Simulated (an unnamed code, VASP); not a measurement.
# Two plane-wave programs on Cs2AgSbBr6

```xyz
10
Lattice="0.0000 5.5399 5.5399 5.5399 0.0000 5.5399 5.5399 5.5399 0.0000" Properties=species:S:1:pos:R:3 pbc="T T T"
Cs    8.3098    8.3098    8.3098
Cs    2.7699    2.7699    2.7699
Ag    5.5399    5.5399    5.5399
Sb    0.0000    0.0000    0.0000
Br    2.7860    5.5399    5.5399
Br    5.5399    5.5399    2.7860
Br    8.2938    5.5399    5.5399
Br    5.5399    2.7860    5.5399
Br    5.5399    8.2938    5.5399
Br    5.5399    5.5399    8.2938
```

Alike in both runs: functional PBEsol; k mesh 3 × 3 × 3; occupations methfessel-paxton of order 1, width 0.05 eV; no spin polarisation.

The unnamed code relaxed the structure, and its values are those at the end. VASP's run is a single point on that final structure, the one shown.

|  | VASP | unnamed code |
| --- | --- | --- |
| version | VASP 6.6.1 | unnamed code |
| potentials or method | VASP PAW PBE potentials, release 64 (Cs_sv, Ag, Sb, Br) | plane waves, PAW |
| plane-wave cutoff (eV) | 520 | 420 |
| valence electrons in the cell | 76 | 94 |

```csv
,VASP,unnamed code,unnamed code less VASP
pressure (GPa),0.0,0.0,0.00
```

VASP's potentials were made for PBE, not for PBEsol. VASP's potentials hold 76 valence electrons a cell and the unnamed code's 94, so a difference there can come from the potentials and not from the codes.

Spin-orbit coupling is off throughout.
